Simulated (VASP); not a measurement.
# LuPb: electronic free energy of the static lattice less the lowest against volume, fitted and tested on a withheld row

System: LuPb, 1 Pb and 1 Lu in the cell, space group Fm-3m. It takes the structure of a Materials Project entry for SbPb (space group 225 there), with some of its atoms replaced by other elements, volume scaled by an estimate. From the study “LuPb with PBE: from relaxation to properties”.

Method: PBE, 4f electrons in the core; plane waves and PAW (Pb_d, Lu_3); invented cell (VASP 6.6.1). Settings shared by all rows: PAW datasets (Pb_d, Lu_3), PAW release PBE 64, 6×6×6 k-mesh, ENCUT 400 eV, ISMEAR 1, SIGMA 0.2 eV. The k-sampling is coarse for a metal, so the Fermi level, pressures and the shape of the cell carry errors. With an odd electron count and no spin the cell is a metal by construction. All values are for a static lattice at zero temperature.

Each row is one run; the cell is scaled evenly and the fractional positions agree within 0.0002.

Results; the value marked ? is withheld:

| volume (Å³/atom) | electronic free energy of the static lattice less the lowest (meV/atom) |
| --- | --- |
| 28.029 | ? |
| 28.625 | 8.62 |
| 29.222 | 2.19 |
| 29.818 | 0.00 |
| 30.415 | 1.61 |
| 31.011 | 6.66 |
| 31.607 | 14.79 |

**Question.** Fit the rows given and predict the electronic free energy of the static lattice less the lowest at volume = 28.029 Å³/atom.

**Law.** Energy against volume follows the Birch–Murnaghan form, which is a polynomial in the Eulerian strain: third order, a cubic in t = (V/29.818)^(−2/3) − 1. In symbols, E = c0 + c1 t + c2 t² + c3 t³, with electronic free energy of the static lattice less the lowest in meV/atom.

**Fit.** Least squares on 6 rows gives c0 = -0.0023688, c1 = 16.9038, c2 = 10678.7 and c3 = 1153.11.

| volume (Å³/atom) | t | computed | fit | computed − fit |
| --- | --- | --- | --- | --- |
| 28.625 | 0.027595 | 8.62 | 8.620 | 0.000 |
| 29.222 | 0.013551 | 2.19 | 2.191 | -0.001 |
| 29.818 | 0 | 0.00 | -0.002 | 0.002 |
| 30.415 | -0.013129 | 1.61 | 1.614 | -0.004 |
| 31.011 | -0.025814 | 6.66 | 6.657 | 0.003 |
| 31.607 | -0.038099 | 14.79 | 14.791 | -0.001 |

The slope vanishes at t = -7.92e-4, so the minimum lies at V = 29.818 × (1 + t)^(−3/2) = 29.85 Å³/atom. There B = V d²E/dV² = (4/9)(1 + t)² (d²E/dt²) / V = 50.8 GPa.

**Prediction.** At volume = 28.029 Å³/atom, t = 0.042111, so the law predicts 19.732 meV/atom. The computed value is 19.80 meV/atom, 0.068 above the prediction. The row lies beyond the fitted rows, so this is an extrapolation. The miss is 32 times the rms residual of the fit, 0.002.

Measured cost of this study's runs, whether or not they are used above (VASP, SCF, PBE, LuPb, 2 atoms, k-mesh 6×6×6, cutoff 400 eV): 6 runs, 4.4 to 6 s each, on 1 MPI rank of Intel Xeon 6975P-C (Granite Rapids), shared host.

[Hosts, paths, dates, database ids (printed as entryN), source tags and the programs' standing remarks are cut or masked in the printed files.]

[A measured line is paired with the nearest computed mode of its activity, which favours agreement.]

[In band tables of VASP the shares of atoms and orbitals are scaled to a sum of 1 inside the atoms' spheres.]
